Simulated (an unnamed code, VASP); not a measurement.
# HfNCl: VASP beside the unnamed code

Aim: how closely do two programs agree when they are given the same cell, functional and k mesh?

Calculated with the unnamed code; plane waves, with VASP 6.6.1 beside it; single point at LDA.

## (1) Set-up

It takes space group R-3m (No. 166, trigonal). Conventional cell: a = 3.565 Å, b = 3.565 Å, c = 28.569 Å, α = 90.00°, β = 90.00°, γ = 120.00°. Hf has 4 N at 2.11 to 2.15 Å and 3 Cl at 2.74 Å nearest. Nearest to Cl lie 3 Hf at 2.74 Å. Nearest to N lie 4 Hf at 2.11 to 2.15 Å. Farther neighbours and most contacts between anions are not listed.

As a file:

```cif
data_structure
_symmetry_space_group_name_H-M 'P 1'
_symmetry_Int_Tables_number 1
_cell_length_a 9.7430
_cell_length_b 9.7430
_cell_length_c 9.7430
_cell_angle_alpha 21.081
_cell_angle_beta 21.081
_cell_angle_gamma 21.081
_cell_volume 104.79
loop_
_atom_site_label
_atom_site_type_symbol
_atom_site_fract_x
_atom_site_fract_y
_atom_site_fract_z
_atom_site_occupancy
Hf1 Hf 0.12124 0.12124 0.12124 1
Hf2 Hf 0.87876 0.87876 0.87876 1
Cl3 Cl 0.39140 0.39140 0.39140 1
Cl4 Cl 0.60860 0.60860 0.60860 1
N5 N 0.19656 0.19656 0.19656 1
N6 N 0.80344 0.80344 0.80344 1
```

## (2) VASP: single point, LDA

A single point gives forces, pressure and levels at one fixed geometry, so differences don't come from the geometry; what else differs is listed under the comparison.

Lines of VASP's logs that name or quote its potential files are left out.

Contents of INCAR:

```
SYSTEM = HfNCl
PREC = Accurate
ENCUT = 520
EDIFF = 1E-07
NELM = 100
ISMEAR = 0
SIGMA = 0.01
LREAL = .FALSE.
ALGO = Normal
GGA = CA
NBANDS = 30
LASPH = .TRUE.
LORBIT = 11
LWAVE = .FALSE.
LCHARG = .FALSE.
KPAR = 2
```

Contents of POSCAR:

```
HfNCl
1.0
    1.7822934483      1.0290076021      9.5231578063
   -1.7822934483      1.0290076021      9.5231578063
    0.0000000000     -2.0580152043      9.5231578063
Hf Cl N
2 2 2
Direct
    0.1212365300      0.1212365300      0.1212365300
    0.8787634700      0.8787634700      0.8787634700
    0.3914014500      0.3914014500      0.3914014500
    0.6085985500      0.6085985500      0.6085985500
    0.1965584600      0.1965584600      0.1965584600
    0.8034415400      0.8034415400      0.8034415400
```

Contents of KPOINTS:

```
Automatic mesh
0
Gamma
6 6 6
0 0 0
```

The projector-augmented-wave data sets are Hf_sv_GW, Cl and N (PBE family, release 64).

Started as:

```console
> mpirun -np 2 vasp_std
```

Numbers of over 12 decimals in the logs are rounded to 6 here.

Output:

```text
[banner, memory and clock lines left out]
running    2 mpi-ranks, on    1 nodes
 distrk:  each k-point on    1 cores,    2 groups
 distr:  one band on    1 cores,    1 groups

 POSCAR found type information on POSCAR HfClN
 POSCAR found :  3 types and       6 ions
|                                                                             |
|               ----> ADVICE to this user running VASP <----                  |
|                                                                             |
|     You enforced a specific xc type in the INCAR file but a different       |
|     [... a line on the potential file left out ...]
|     I HOPE YOU KNOW WHAT YOU ARE DOING!                                     |
|                                                                             |

 LDA part: xc-table for (Slater(with rela. corr.)+CA(PZ))
 , standard interpolation
 POSCAR, INCAR and KPOINTS ok, starting setup
 FFT: planning ... GRIDC
 FFT: planning ... GRID_SOFT
 FFT: planning ... GRID
 WAVECAR not read
 entering main loop
       N       E                     dE             d eps       ncg     rms          rms(c)
DAV:   1     0.441410082948E+03    0.44141E+03   -0.26596E+04  1960   0.151E+03
DAV:   2    -0.364627773740E+02   -0.47787E+03   -0.46435E+03  2706   0.374E+02
DAV:   3    -0.729571892284E+02   -0.36494E+02   -0.36094E+02  2314   0.116E+02
DAV:   4    -0.737563531328E+02   -0.79916E+00   -0.79787E+00  2416   0.171E+01
DAV:   5    -0.737750799122E+02   -0.18727E-01   -0.18720E-01  2330   0.246E+00    0.124E+02
DAV:   6    -0.620739709533E+02    0.11701E+02   -0.61128E+01  2406   0.363E+01    0.884E+01
DAV:   7    -0.618846610519E+02    0.18931E+00   -0.64186E+00  2298   0.139E+01    0.402E+01
DAV:   8    -0.619360948132E+02   -0.51434E-01   -0.79337E-01  2618   0.505E+00    0.122E+01
DAV:   9    -0.617299931295E+02    0.20610E+00   -0.81021E-01  2256   0.502E+00    0.217E+01
DAV:  10    -0.617296533223E+02    0.33981E-03   -0.47080E-02  2520   0.111E+00    0.549E+00
DAV:  11    -0.617259827720E+02    0.36706E-02   -0.85452E-03  2512   0.666E-01    0.147E+01
DAV:  12    -0.617246259097E+02    0.13569E-02   -0.11862E-02  2376   0.469E-01    0.745E+00
DAV:  13    -0.617244471927E+02    0.17872E-03   -0.64462E-04  2354   0.150E-01    0.390E+00
DAV:  14    -0.617243927769E+02    0.54416E-04   -0.17977E-04  2384   0.642E-02    0.221E+00
DAV:  15    -0.617243708996E+02    0.21877E-04   -0.31581E-05  2706   0.250E-02    0.143E+00
DAV:  16    -0.617243566504E+02    0.14249E-04   -0.28541E-05  2458   0.282E-02    0.476E-01
DAV:  17    -0.617243549989E+02    0.16516E-05   -0.93927E-06  2466   0.152E-02    0.179E-02
DAV:  18    -0.617243549939E+02    0.50222E-08   -0.12041E-07  1576   0.248E-03
   1 F= -.61724355E+02 E0= -.61724355E+02  d E =-.112860-102
```

Hardware: 2 MPI ranks of AMD EPYC 9R45 (Zen 5), shared host.

OUTCAR, selected parts (step 2):

```text
ion  position               nearest neighbor table
   1  0.121  0.121  0.121-   6 2.11   6 2.11   6 2.11   5 2.15   3 2.74   3 2.74   3 2.74
   2  0.879  0.879  0.879-   5 2.11   5 2.11   5 2.11   6 2.15   4 2.74   4 2.74   4 2.74
   3  0.391  0.391  0.391-   1 2.74   1 2.74   1 2.74
   4  0.609  0.609  0.609-   2 2.74   2 2.74   2 2.74
   5  0.197  0.197  0.197-   2 2.11   2 2.11   2 2.11   1 2.15
   6  0.803  0.803  0.803-   1 2.11   1 2.11   1 2.11   2 2.15

  LATTYP: Found a trigonal (rhomboedric) cell.
 ALAT       =     9.7429954934
 COS(alpha) =     0.9330726833

 Subroutine GETGRP returns: Found 12 space group operations
 (whereof 12 operations were pure point group operations)

The static configuration has the point symmetry D_3d.

 Found     32 irreducible k-points:

   k-points           NKPTS =     32   k-points in BZ     NKDIM =     32   number of bands    NBANDS=     30

   dimension x,y,z NGX =    72 NGY =   72 NGZ =   72
   dimension x,y,z NGXF=   144 NGYF=  144 NGZF=  144

   ENCUT  =  520.0 eV  38.22 Ry    6.18 a.u.  18.12 18.12 18.12*2*pi/ulx,y,z

   NELECT =      48.0000    total number of electrons

 k-points in reciprocal lattice and weights: Automatic mesh
   0.00000000  0.00000000  0.00000000       0.005
   0.16666667 -0.00000000  0.00000000       0.028
   0.33333333 -0.00000000  0.00000000       0.028
   0.50000000  0.00000000  0.00000000       0.014
   0.16666667  0.16666667  0.00000000       0.028
   0.33333333  0.16666667  0.00000000       0.056
   0.50000000  0.16666667  0.00000000       0.056
  -0.33333333  0.16666667 -0.00000000       0.056
  -0.16666667  0.16666667  0.00000000       0.028
[...]
-0.33333333  0.50000000  0.33333333       0.028
   0.50000000  0.50000000  0.50000000       0.005

 average (electrostatic) potential at core
       1 -86.0973       2 -86.0973       3 -90.5657       4 -90.5657       5 -62.2709
       6 -62.2709

 E-fermi :   4.4159

 k-point     1 :       0.0000    0.0000    0.0000
  band No.  band energies     occupation
    ...
     20       2.9132      2.00000
     21       2.9132      2.00000
     22       2.9391      2.00000
     23       2.9391      2.00000
     24       4.2654      2.00000
     25       7.5083      0.00000
     26       7.5083      0.00000
     27       8.0343      0.00000
     28       8.6869      0.00000
     29       8.6869      0.00000
    ...

 k-point     2 :       0.1667   -0.0000    0.0000
  band No.  band energies     occupation
    ...
     20       2.1854      2.00000
     21       2.4795      2.00000
     22       2.5279      2.00000
     23       2.9122      2.00000
     24       4.0110      2.00000
     25       7.7109      0.00000
     26       7.7137      0.00000
     27       8.2708      0.00000
     28       8.8981      0.00000
     29       9.5128      0.00000
    ...

 k-point     3 :       0.3333   -0.0000    0.0000
  band No.  band energies     occupation
    ...
     20       2.0704      2.00000
     21       2.1571      2.00000
     22       2.7276      2.00000
     23       3.0194      2.00000
     24       3.6126      2.00000
     25       8.0764      0.00000
     26       8.0967      0.00000
     27       8.6365      0.00000
     28       9.2613      0.00000
     29       9.5865      0.00000
    ...

  Total       -2.7329527     -2.7329527     -2.7952247      0.0000000      0.0000000      0.0000000
  in kB      -41.7842553    -41.7842553    -42.7363351      0.0000000      0.0000000      0.0000000
  external PRESSURE =     -42.1016153 kB  Pullay stress =       0.0000000 kB

  energy-cutoff  :      520.00
  volume of cell :      104.79
      direct lattice vectors                 reciprocal lattice vectors
     1.782293448  1.029007602  9.523157806     0.280537417  0.161968353  0.035002395
    -1.782293448  1.029007602  9.523157806    -0.280537417  0.161968353  0.035002395
     0.000000000 -2.058015204  9.523157806     0.000000000 -0.323936706  0.035002395

 POSITION                                       TOTAL-FORCE (eV/Angst)
 -----------------------------------------------------------------------------------
      0.00000     -0.00000      3.46366         0.000000     -0.000000      0.036045
      0.00000     -0.00000     25.10581         0.000000      0.000000     -0.036045
      0.00000     -0.00000     11.18213         0.000000     -0.000000      0.312279
      0.00000     -0.00000     17.38734         0.000000      0.000000     -0.312279
      0.00000     -0.00000      5.61557         0.000000      0.000000     -0.018694
      0.00000     -0.00000     22.95390         0.000000     -0.000000      0.018694
 -----------------------------------------------------------------------------------
    total drift:                               -0.000000     -0.000000      0.000000

  FREE ENERGIE OF THE ION-ELECTRON SYSTEM (eV)
  ---------------------------------------------------
  free  energy   TOTEN  =       -61.7243549939 eV

  energy  without entropy=      -61.7243549939  energy(sigma->0) =      -61.72435499

 total charge
# of ion       s       p       d       f       tot
--------------------------------------------------
    1        4.330   6.000   1.380   0.093  11.803
    2        4.330   6.000   1.380   0.093  11.803
    3        1.585   3.483   0.000   0.000   5.068
    4        1.585   3.483   0.000   0.000   5.068
    5        1.236   2.555   0.000   0.000   3.791
    6        1.236   2.555   0.000   0.000   3.791
--------------------------------------------------
tot         14.300  24.077   2.760   0.185  41.323

[... 3 further parts left out ...]
```

The PAW data sets were made with PBE, though LDA sets exist; this is a small mismatch.

## (3) the unnamed code: single point, LDA

The unnamed code runs on its default PAW (the set named soft_2) files.

The same cell, functional (in two slightly different forms), mesh and smearing now go to the unnamed code, which takes its cutoff from its data sets.

Contents of input.yaml:

```yaml
crystal:
  lattice:
    - [1.7822934483, 1.0290076021, 9.5231578063]
    - [-1.7822934483, 1.0290076021, 9.5231578063]
    - [0.0, -2.0580152043, 9.5231578063]
  atoms:
    - { symbol: Hf, position: [0.12123653, 0.12123653, 0.12123653] }
    - { symbol: Hf, position: [0.87876347, 0.87876347, 0.87876347] }
    - { symbol: Cl, position: [0.39140145, 0.39140145, 0.39140145] }
    - { symbol: Cl, position: [0.60859855, 0.60859855, 0.60859855] }
    - { symbol: "N", position: [0.19655846, 0.19655846, 0.19655846] }
    - { symbol: "N", position: [0.80344154, 0.80344154, 0.80344154] }
hamiltonian:
  xc: lda
  pseudopotentials: { kind: paw }
kpoints:
  mp_grid: { grid: [6, 6, 6] }
scf:
  occupations: { method: gaussian, width: 0.01 }
  n_extra_bands: 5
output:
  forces: true
  stress: true
  eigenvalues: true
```

Started as:

```console
> dft run input.yaml --threads 4 --pin off --max-ram 9216MiB --backend cpu --events-out ev --progress --plain --runs-dir out
```

Output:

```text
basis.fft_grid_basis auto: the FFT boxes are laid along the combinations [[1, 0, -1], [0, 1, -1], [0, 0, 1]] of the cell's own vectors, 3.565, 3.565 and 9.743 Å long. The dense box has 24×24×72 points. Along the cell's own vectors, as sized, it would have 72×72×72, 9.00 times as many. Of the 12 symmetry operations that the crystal satisfies within crystal.symmetry.tolerance (time reversal apart; of a slab, those that [...]
scf.n_extra_bands = 5 over 38 filled bands (N_el = 76.0): the run solves 43 bands
Engine: dft, aarch64-unknown-linux-gnu
Pseudopotentials: kind: paw
Pseudopotential: Hf, paw, valence charge 26, recommended cutoff 420 eV (normal), Hf.paw
Pseudopotential: Cl, paw, valence charge 7, recommended cutoff 420 eV (normal), Cl.paw
Pseudopotential: N, paw, valence charge 5, recommended cutoff 420 eV (normal), N.paw
Functional definition: SPW92
  exchange = slater_x
  correlation = pw_c
Crystal: 6 atoms, lattice volume = 104.792 Å³
Basis set: ecut = 420 eV, 2011 PW (Γ), FFT grids on a1−a3, a2−a3, a3
Bands: 43, of which v1, the nominal top of the filled ones, is band 38 counted from 1 (37 counted from 0)
Symmetry: 12 space group operations
Space group: R-3m (ITA 166), of the structure as read, at distance tolerance 4.7e-5 Å
k-points: 32 of 216
Non-local potential: Hf, projectors of the file, l = 0: 3, l = 1: 2, l = 2: 2, l = 3: 3
Non-local potential: Cl, projectors of the file, l = 0: 2, l = 1: 2, l = 2: 2
Non-local potential: N, projectors of the file, l = 0: 2, l = 1: 2, l = 2: 1
PAW form: soft (Blöchl's): semilocal exchange-correlation on the pseudo side does not see the compensation charge
PAW frozen core: Hf, regenerated for the run's functional, and the local potential with it (the file was generated under x = pbe(κ = 0.804, μ = 0.219515), c = pbe(β = 0.066725))
PAW frozen core: Cl, regenerated for the run's functional, and the local potential with it (the file was generated under x = pbe(κ = 0.804, μ = 0.219515), c = pbe(β = 0.066725))
PAW frozen core: N, regenerated for the run's functional, and the local potential with it (the file was generated under x = pbe(κ = 0.804, μ = 0.219515), c = pbe(β = 0.066725))
PAW one-centre angular grid: Hf, 590 points (default); XC on 64 Gauss nodes
PAW one-centre angular grid: Cl, 110 points (default); XC on 64 Gauss nodes
PAW one-centre angular grid: N, 110 points (default); XC on 64 Gauss nodes
Initial density: superposition of atomic densities (neutral atoms: chi_scale 0, normalization atom), corrected by the library's trained network
Initial wavefunctions: pseudopotential atomic-orbital guess
Functional: x = slater, c = lda
SCF iter   1: F=—  HF=-33801.279592 eV  |F-HF|=—  |Δ(HF+E_count)|=         —  Δρ=1.04e-2  dr2=1.84e-1  ethr=1.77e-3  ⟨swp⟩=7.0  Hψ=4849  notcnv=0
preconditioner: auto → Resta (q_TF=auto, 2.586 Å⁻¹)  ε∞=4.7  [insulator: Δε(μ)=1.955 eV  Ē_g=15.993 eV  σ=0.010 eV  W_gap=1.00  n_scr=36 (ndim 8)  ℏωp=30.8 eV  f_vac=0.147  D(μ)=0.00/eV (n_scr^D=0)  ε∞_Penn≈4.7]
SCF iter   2: F=—  HF=-33801.236917 eV  |F-HF|=—  |Δ(HF+E_count)|=   4.27e-2  Δρ=3.99e-3  dr2=1.72e-2  ethr=2.42e-4  ⟨swp⟩=2.4  Hψ=2280  notcnv=0  defer=32
SCF iter   3: F=—  HF=-33801.232995 eV  |F-HF|=—  |Δ(HF+E_count)|=   3.92e-3  Δρ=1.93e-3  dr2=3.25e-3  ethr=2.26e-5  ⟨swp⟩=2.1  Hψ=2361  notcnv=0  defer=32
SCF iter   4: F=—  HF=-33801.232118 eV  |F-HF|=—  |Δ(HF+E_count)|=   8.77e-4  Δρ=7.35e-4  dr2=3.51e-4  ethr=4.27e-6  ⟨swp⟩=2.0  Hψ=2385  notcnv=0  defer=32
SCF iter   5: F=—  HF=-33801.232043 eV  |F-HF|=—  |Δ(HF+E_count)|=   7.51e-5  Δρ=1.32e-4  dr2=1.61e-5  ethr=4.61e-7  ⟨swp⟩=2.0  Hψ=2242  notcnv=0  defer=32
SCF iter   6: F=—  HF=-33801.232038 eV  |F-HF|=—  |Δ(HF+E_count)|=   5.42e-6  Δρ=7.63e-5  dr2=3.71e-6  ethr=2.12e-8  ⟨swp⟩=2.0  Hψ=2297  notcnv=0  defer=32
SCF iter   7: F=—  HF=-33801.232038 eV  |F-HF|=—  |Δ(HF+E_count)|=   9.61e-9  Δρ=1.22e-5  dr2=1.35e-7  ethr=4.88e-9  ⟨swp⟩=2.0  Hψ=2560  notcnv=0  defer=32
SCF iter   8: F=-33801.232038 eV  HF=-33801.232038 eV  |F-HF|=4.14e-9  |Δ(HF+E_count)|=   4.50e-8  Δρ=2.48e-6  dr2=7.90e-9  ethr=1.32e-10  ⟨swp⟩=10.2  Hψ=5821  notcnv=0
SCF 1 converged in 8 iterations: F = -33801.232038 eV  dr2 = 7.90e-9
  greatest PAW one-centre occupation: 0.998 electrons in one spin orbital (limit 2), on the Hf atom at site 1 (counted from 0), in its partial waves of l = 3
SCF converged after 8 iterations
Free energy (F): -33801.232038 eV
Harris-Foulkes:  -33801.232038 eV  (|F-HF|=4.14e-9)
Internal energy: -33801.232038 eV  (E = F + TS)
E sigma→0 (E₀):  -33801.232038 eV
Fermi energy:    11.044515 eV
--- Per-component energies (eV) ---
  E_band       = -324.710745
  E_kinetic    = 1429.097432
  E_local      = -21142.885753  (includes V_loc(G=0)·N_el)
  E_nonlocal   = -2308.880828
  E_hartree    = 9915.511673
  E_xc         = -925.905751
  E_vxc        = -928.226526  (∫ρ·V_xc dr)
  E_paw        = -14857.446433  (= ΣΔE_a)
  E_vpaw       = 2795.153761  (= ΣTr[D̂ρ^β])
  E_aug_tail   = 0.000385  (compensation charges beyond the density's cutoff)
  E_ewald      = -5916.178320
  E_core_change = 5.455557  (= ΣΔE_core)
  E_smearing   = -0.000000  (= −TS)
  E_closure    = 0.000000  (closes the sum)
  Σ components = -33801.232038   (vs F -33801.232038, Δ=0.00e0)
--- Forces (eV/Å), atoms counted from 1 ---
  atom   1  Hf     0.00000000    -0.00000000     0.11575893
  atom   2  Hf    -0.00000000     0.00000000    -0.11575893
  atom   3  Cl     0.00000000    -0.00000000     0.32548795
  atom   4  Cl    -0.00000000     0.00000000    -0.32548795
  atom   5  N      0.00000000     0.00000000    -0.01583873
  atom   6  N     -0.00000000    -0.00000000     0.01583873
  max |Σ_I F_I| component: 3.70e-17 eV/Å
--- Stress (GPa, compression-positive) ---
       -4.597863       0.000000      -0.000000
        0.000000      -4.597863      -0.000000
       -0.000000      -0.000000      -4.452666
  P = ⅓ Tr σ = -4.5495 GPa (-45.495 kbar)
--- Band table (eV; the first three rows and the last of 32) ---
  k-point 0: bands = [... 34 lower, 8.6275, 8.6525, 8.6525, 9.9765, 13.2214, 13.2214, 13.7369, 14.3907, ... 1 higher]
  k-point 1: bands = [... 34 lower, 8.1977, 8.2422, 8.6268, 9.7237, 13.4233, 13.4234, 13.9785, 14.6019, ... 1 higher]
  k-point 2: bands = [... 34 lower, 7.8770, 8.4458, 8.7371, 9.3283, 13.7838, 13.8078, 14.3420, 14.9646, ... 1 higher]
  k-point 31: bands = [... 34 lower, 8.5892, 8.6963, 8.6963, 9.7011, 13.2219, 13.2219, 13.7264, 14.3670, ... 1 higher]
```

The job ended after 2.8 s (4 threads of Arm Neoverse V1, shared host; peak memory 0.47 GiB; 10 s of CPU time).

In the SCF lines HF is the Harris–Foulkes energy and dr2 the Hartree energy of the density residual, in eV; the loop may stop once dr2 is under the threshold and the program's other checks hold. Hψ counts applications of the Hamiltonian.

The run ends at a pressure of -4.55 GPa, with forces up to 0.33 eV/Å.

## (4) Side by side

Known differences besides the potentials themselves: the two LDA forms differ slightly; the data sets hold 76 valence electrons in the unnamed code (default PAW (the set named soft_2) files) and 48 in VASP; the cutoff is 420 eV in the unnamed code and 520 eV in VASP; the unnamed code makes its cores anew for this functional, VASP keeps those of its PBE data sets; VASP's log shows a relativistic correction to its local exchange, the unnamed code's none. Total energies have different zeros and are not compared.

Both answers:

```tsv
quantity	unnamed code	VASP	difference
gap on the k mesh (eV)	2.136	2.134	+0.003
```

Forces (eV/Å; atoms numbered as in POSCAR):

```tsv
atom	unnamed code x, y, z	VASP x, y, z
Hf1	0.000, 0.000, 0.116	0.000, 0.000, 0.036
Hf2	0.000, 0.000, -0.116	0.000, 0.000, -0.036
Cl3	0.000, 0.000, 0.325	0.000, 0.000, 0.312
Cl4	0.000, 0.000, -0.325	0.000, 0.000, -0.312
N5	0.000, 0.000, -0.016	0.000, 0.000, -0.019
N6	0.000, 0.000, 0.016	0.000, 0.000, 0.019
```

The forces differ by 27 meV/Å r.m.s., which is 25.7 % of the r.m.s. force of 0.10 eV/Å (both taken over all components). Not compared: the pressure (VASP's GW data sets at this cutoff don't carry it). A gap on the mesh is an upper bound, since the band edges may lie between its points; neither run holds spin-orbit coupling, which can move the band edges of a compound of Hf.

## (5) Further runs

Further runs change the set-up of one program: the unnamed code's method, potentials or start, or VASP's data sets, cutoff or form of LDA. The table gives the unnamed code less VASP for each quantity, since a change that brings one quantity closer may part another.

```tsv
run	r.m.s. force difference (meV/Å)	gap on the k mesh (eV)
as above	27	0.0027
cores kept as stored	25	0.0010
The unnamed code's larger PAW set (cutoff 900 eV)	23	0.0018
norm-conserving potentials (cutoff 1143 eV)	103	0.037
```

Wall times of the further runs, in the table's order: the unnamed code 3.9 s, the unnamed code 17 s and the unnamed code 9 s, on 4 threads of Arm Neoverse V1, shared host.

## (6) What came out

| Quantity | Value |
| --- | --- |
| r.m.s. force difference (single point, LDA) | 27 meV/Å |

What this shows: The r.m.s. force difference is 27 meV/Å (single point, LDA), beyond the 12 meV/Å picked in this series as the mark of a large difference. Single point, LDA, cores kept as stored: the difference in gap on the k mesh goes from 0.0027 to 0.0010 eV. Single point, LDA, the unnamed code's larger PAW set (cutoff 900 eV): the difference in gap on the k mesh goes from 0.0027 to 0.0018 eV. Single point, LDA, norm-conserving potentials (cutoff 1143 eV): r.m.s. force difference goes from 27 to 103 meV/Å; the difference in gap on the k mesh goes from 0.0027 to 0.037 eV. 1 further run of this series is not shown here. Such differences can come from data sets, numerical settings and the points named under the comparisons, not from the functional's error against experiment.

[Lines on the potential files, build, host, timing and source positions are cut from VASP's logs without a mark.]

[Logs are printed without paths, hosts, clocks, repeated set-up lines and the standing remarks that a program may print on its own settings, such as how far it seeks lower states.]

[Hosts, paths, dates, database ids (printed as entryN), source tags and the programs' standing remarks are cut or masked in the printed files.]

[VASP's PBE data sets in a run with another functional are called a small mismatch above; for pressures it isn't always small: they can move by 1 GPa and more.]
